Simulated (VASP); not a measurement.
# Co3W (P4mm) in VASP: single point with PBEsol

Aim: the single point of Co3W with PBEsol.

All numbers are computed with VASP 6.6.1; they aren't measurements. Logs are shortened: lines on timing, memory, paths and dates and some standing lists are left out, and cuts for length are marked.

**1. The cell of the first run**

Symmetry: P4mm, No. 99, tetragonal system. The conventional cell has a = 3.551 Å, b = 3.551 Å, c = 3.551 Å, α = 90.00°, β = 90.00°, γ = 90.00°. Co (site symmetry 2mm) has 4 W at 2.31 to 2.73 Å and 8 Co at 2.51 Å within 3.1 Å. Co (site symmetry 4mm) has 8 Co at 2.51 Å and 4 W at 2.53 Å within 3.3 Å. W (site symmetry 4mm) has 12 Co at 2.31 to 2.73 Å within 3.1 Å.

**2. Single point, PBEsol, collinear spin, ferromagnetic start (all W atoms moved -0.300 Å, as atom 4 along Cartesian [1 0 0])**

The input, INCAR:

```
SYSTEM = Co3W
ALGO     = Normal         ! electronic algorithm
EDIFF    = 1E-7           ! SCF threshold, eV
ENCUT    = 520            ! plane-wave cutoff, eV
GGA      = PS             ! functional
ISIF     = 2              ! what is computed and relaxed
ISMEAR   = 0              ! smearing method
ISPIN    = 2              ! spin polarisation
LASPH    = .TRUE.         ! aspherical terms in the spheres
LCHARG   = .TRUE.         ! write CHGCAR
LELF     = .TRUE.         ! ELF
LMAXMIX  = 4              ! l up to which the mixer works
LORBIT   = 11             ! projections on sites
LREAL    = .FALSE.        ! projectors in reciprocal space
LVHAR    = .TRUE.       
LWAVE    = .FALSE.        ! write WAVECAR
MAGMOM   = -0.25 -0.25 -0.25 0 ! initial moments
NBANDS   = 32             ! bands
NELM     = 150            ! most SCF steps
PREC     = Accurate       ! precision mode
SIGMA    = 0.15           ! smearing width, eV
```

The input, KPOINTS:

```
k-points
0
G
  14 14 14
  0 0 0
```

The input, POSCAR:

```
Co3W
1.0
    3.5505645536      0.0000000000      0.0000000000
    0.0000000000      3.5505645536      0.0000000000
    0.0000000000      0.0000000000      3.5505645536
Co W
3 1
Direct
    0.5000000000      0.5000000000      0.0000000000
    0.5000000000      0.0000000000      0.5000000000
    0.0000000000      0.5000000000      0.5000000000
   -0.0844936053      0.0000000000      0.0000000000
```

Potentials or basis: VASP PAW PBE potentials, release 64 (Co, W_sv).

Started as:

```console
$ cat potpaw_PBE.64/Co/POTCAR potpaw_PBE.64/W_sv/POTCAR > POTCAR
$ mpirun -np 1 vasp_std > vasp.out
```

OUTCAR:

```text
SYSTEM = Co3W
   EDIFF = 1E-7
   ENCUT = 520
   GGA = PS
   ISIF = 2
   ISMEAR = 0
   ISPIN = 2
   LASPH = .TRUE.
   LORBIT = 11
   LREAL = .FALSE.
   NELM = 150
   PREC = Accurate

 ion  position               nearest neighbor table
   1  0.500  0.500  0.000-   4 2.31   4 2.31   2 2.51   2 2.51   3 2.51   2 2.51   3 2.51   2 2.51
                             3 2.51   3 2.51   4 2.73   4 2.73
   2  0.500  0.000  0.500-   4 2.31   4 2.31   1 2.51   1 2.51   3 2.51   1 2.51   3 2.51   1 2.51
                             3 2.51   3 2.51   4 2.73   4 2.73
   3  0.000  0.500  0.500-   1 2.51   2 2.51   1 2.51   2 2.51   1 2.51   2 2.51   1 2.51   2 2.51
                             4 2.53   4 2.53   4 2.53   4 2.53
   4  0.916  0.000  0.000-   1 2.31   2 2.31   2 2.31   1 2.31   3 2.53   3 2.53   3 2.53   3 2.53
                             1 2.73   2 2.73   2 2.73   1 2.73

  LATTYP: Found a simple cubic cell.
 ALAT       =     3.5505645536

  Lattice vectors:

 A1 = (   3.5505645536,   0.0000000000,   0.0000000000)
 A2 = (   0.0000000000,   3.5505645536,   0.0000000000)
 A3 = (   0.0000000000,   0.0000000000,   3.5505645536)

Analysis of symmetry for initial positions (statically):
=====================================================================
 Subroutine PRICEL returns:
 Original cell was already a primitive cell.

 Routine SETGRP: Setting up the symmetry group for a
 simple cubic supercell.

 Subroutine GETGRP returns: Found  8 space group operations
 (whereof  8 operations were pure point group operations)
 out of a pool of 48 trial point group operations.

The static configuration has the point symmetry C_4v.

Analysis of symmetry for dynamics (positions and initial velocities):
=====================================================================
 Subroutine PRICEL returns:
 Original cell was already a primitive cell.

 Routine SETGRP: Setting up the symmetry group for a
 simple cubic supercell.

 Subroutine GETGRP returns: Found  8 space group operations
 (whereof  8 operations were pure point group operations)
 out of a pool of 48 trial point group operations.

The dynamic configuration has the point symmetry C_4v.

Analysis of structural, dynamic, and magnetic symmetry:
=====================================================================
 Subroutine PRICEL returns:
 Original cell was already a primitive cell.

 Routine SETGRP: Setting up the symmetry group for a
 simple cubic supercell.

[... 135 lines left out ...]
   AEXX    =    0.0000 exact exchange contribution
   IVDW    =     0    specifies the selected vdW correction
   LEPSILON=     F    determine dielectric tensor
   LRPA    =     F    only Hartree local field effects (RPA)
 spin polarized calculation
 Gauss-broadening in eV      SIGMA  =   0.15
  energy-cutoff  :      520.00
  volume of cell :       44.76
 maximum number of plane-waves:      1228
 NGX is ok and might be reduce to    28
   NGX = 13   NGY = 13   NGZ = 13

 number of electron      41.0000009 magnetization      -0.3821949

 Free energy of the ion-electron system (eV)
  ---------------------------------------------------
  ext. energy  EPLUGINS =         0.00000000
  ---------------------------------------------------
  free energy    TOTEN  =       -36.94019000 eV

  energy without entropy =      -36.90094187  energy(sigma->0) =      -36.92056594

 E-fermi :  11.5993     XC(G=0): -14.0801

 val. band max:       11.5975018936   @ k =   0.5000   0.2857   0.2143
 cond. band min:      11.6011908701   @ k =   0.0714   0.2857   0.2857
 fundamental gap:      0.0036889765
 Fermi energy:        11.5993489379

 spin component 1

 k-point     1 :       0.0000    0.0000    0.0000
  band No.  band energies     occupation
      1     -62.7040      1.00000
      2     -26.9740      1.00000
      3     -26.9463      1.00000
      4     -26.9463      1.00000
      5       2.0286      1.00000
      6       5.5083      1.00000
[... 829 lines left out ...]
     31      24.3349      0.00000
     32      24.7071      0.00000

 [... further k-points ...]

 spin component 2

 k-point     1 :       0.0000    0.0000    0.0000
  band No.  band energies     occupation
      1     -62.6791      1.00000
      2     -26.9411      1.00000
      3     -26.9130      1.00000
      4     -26.9130      1.00000
      5       2.0409      1.00000
      6       5.4821      1.00000
[... 829 lines left out ...]
     31      24.3155      0.00000
     32      24.6888      0.00000

 [... further k-points ...]

------------------------ aborting loop because EDIFF is reached ----------------------------------------

  FORCE on cell =-STRESS in cart. coord.  units (eV):
  Direction    XX          YY          ZZ          XY          YZ          ZX
  --------------------------------------------------------------------------------------
  -------------------------------------------------------------------------------------
  Total        2.4399558      2.1073454      2.1073454      0.0000000      0.0000000      0.0000000
  in kB       87.3374088     75.4317315     75.4317315      0.0000000      0.0000000      0.0000000
  external PRESSURE =      79.4002906 kB  Pullay stress =       0.0000000 kB

 VOLUME and BASIS-vectors are now :
 -----------------------------------------------------------------------------
  energy-cutoff  :      520.00
  volume of cell :       44.76
      direct lattice vectors                 reciprocal lattice vectors
     3.550564554  0.000000000  0.000000000     0.281645351  0.000000000  0.000000000
     0.000000000  3.550564554  0.000000000     0.000000000  0.281645351  0.000000000
     0.000000000  0.000000000  3.550564554     0.000000000  0.000000000  0.281645351

 POSITION                                       TOTAL-FORCE (eV/Angst)
 -----------------------------------------------------------------------------------
      1.77528      1.77528      0.00000        -1.601392     -0.000000      0.000000
      1.77528      0.00000      1.77528        -1.601392     -0.000000      0.000000
      0.00000      1.77528      1.77528        -0.339676     -0.000000      0.000000
      3.25056      0.00000      0.00000         3.542461      0.000000     -0.000000
 -----------------------------------------------------------------------------------
    total drift:                               -0.000017      0.000000      0.000001

  FREE ENERGIE OF THE ION-ELECTRON SYSTEM (eV)
  ---------------------------------------------------
  free  energy   TOTEN  =       -36.9401899994 eV

  energy  without entropy=      -36.9009418715  energy(sigma->0) =      -36.92056594

 total charge

# of ion       s       p       d       tot
------------------------------------------
    1        0.538   0.633   7.433   8.604
    2        0.538   0.633   7.433   8.604
    3        0.516   0.596   7.396   8.508
    4        2.476   6.352   3.401  12.230
--------------------------------------------------
tot          4.067   8.215  25.664  37.946

 magnetization (x)

# of ion       s       p       d       tot
------------------------------------------
    1        0.002   0.007  -0.151  -0.142
    2        0.002   0.007  -0.151  -0.142
    3        0.001   0.005  -0.179  -0.172
    4        0.002   0.006   0.052   0.061
--------------------------------------------------
tot          0.007   0.025  -0.428  -0.396
```

OSZICAR:

```text
N       E                     dE             d eps       ncg     rms          rms(c)
DAV:   1     0.324070163085E+03    0.32407E+03   -0.18283E+04 36960   0.165E+03
DAV:   2    -0.204151297617E+02   -0.34449E+03   -0.32496E+03 37336   0.397E+02
DAV:   3    -0.415320960964E+02   -0.21117E+02   -0.20111E+02 41640   0.115E+02
[... 21 lines left out ...]
DAV:  25    -0.369401482158E+02    0.30218E-04   -0.96633E-04 44168   0.398E-01    0.268E-02
DAV:  26    -0.369401810290E+02   -0.32813E-04   -0.76767E-04 43864   0.372E-01    0.125E-02
DAV:  27    -0.369401895267E+02   -0.84977E-05   -0.41052E-05 44288   0.894E-02    0.390E-03
DAV:  28    -0.369401899692E+02   -0.44242E-06   -0.70622E-06 47712   0.319E-02    0.279E-03
DAV:  29    -0.369401899994E+02   -0.30231E-07   -0.80388E-07 38472   0.114E-02
   1 F= -.36940190E+02 E0= -.36920566E+02  d E =-.392481E-01  mag=    -0.3833
```

It took 13 min on 1 thread of Intel Xeon 6975P-C (Granite Rapids), shared host; peak memory 0.64 GiB.

What came out:

| Item | Value |
| --- | --- |
| Free energy | -36.9402 eV |
| Pressure | 7.9 GPa |
| Largest force | 3.542 eV/Å |
| Net moment | -0.38 μB per cell |
| Site moments | Co -0.14, -0.17 (each value once); W +0.06 μB |
| Valence electrons inside the program's atomic spheres | Co 8.60, 8.51 (each value once); W 12.23 |

Forces in eV/Å, atoms in the order of the input:
```
Co  -1.601  0.000  0.000
Co  -1.601  0.000  0.000
Co  -0.340  0.000  0.000
W    3.542  0.000  0.000
```

Stress tensor (GPa, compression positive):
```
8.73 0.00 0.00
0.00 7.54 0.00
0.00 0.00 7.54
```

Caveat: the cell differs from its parent crystal (all W atoms moved -0.300 Å, as atom 4 along Cartesian [1 0 0]); the cell stands under pressure; the PAW data sets were made with another functional, which shifts forces and pressure a little; spin-orbit coupling is left out, which moves the levels of the heavy elements.
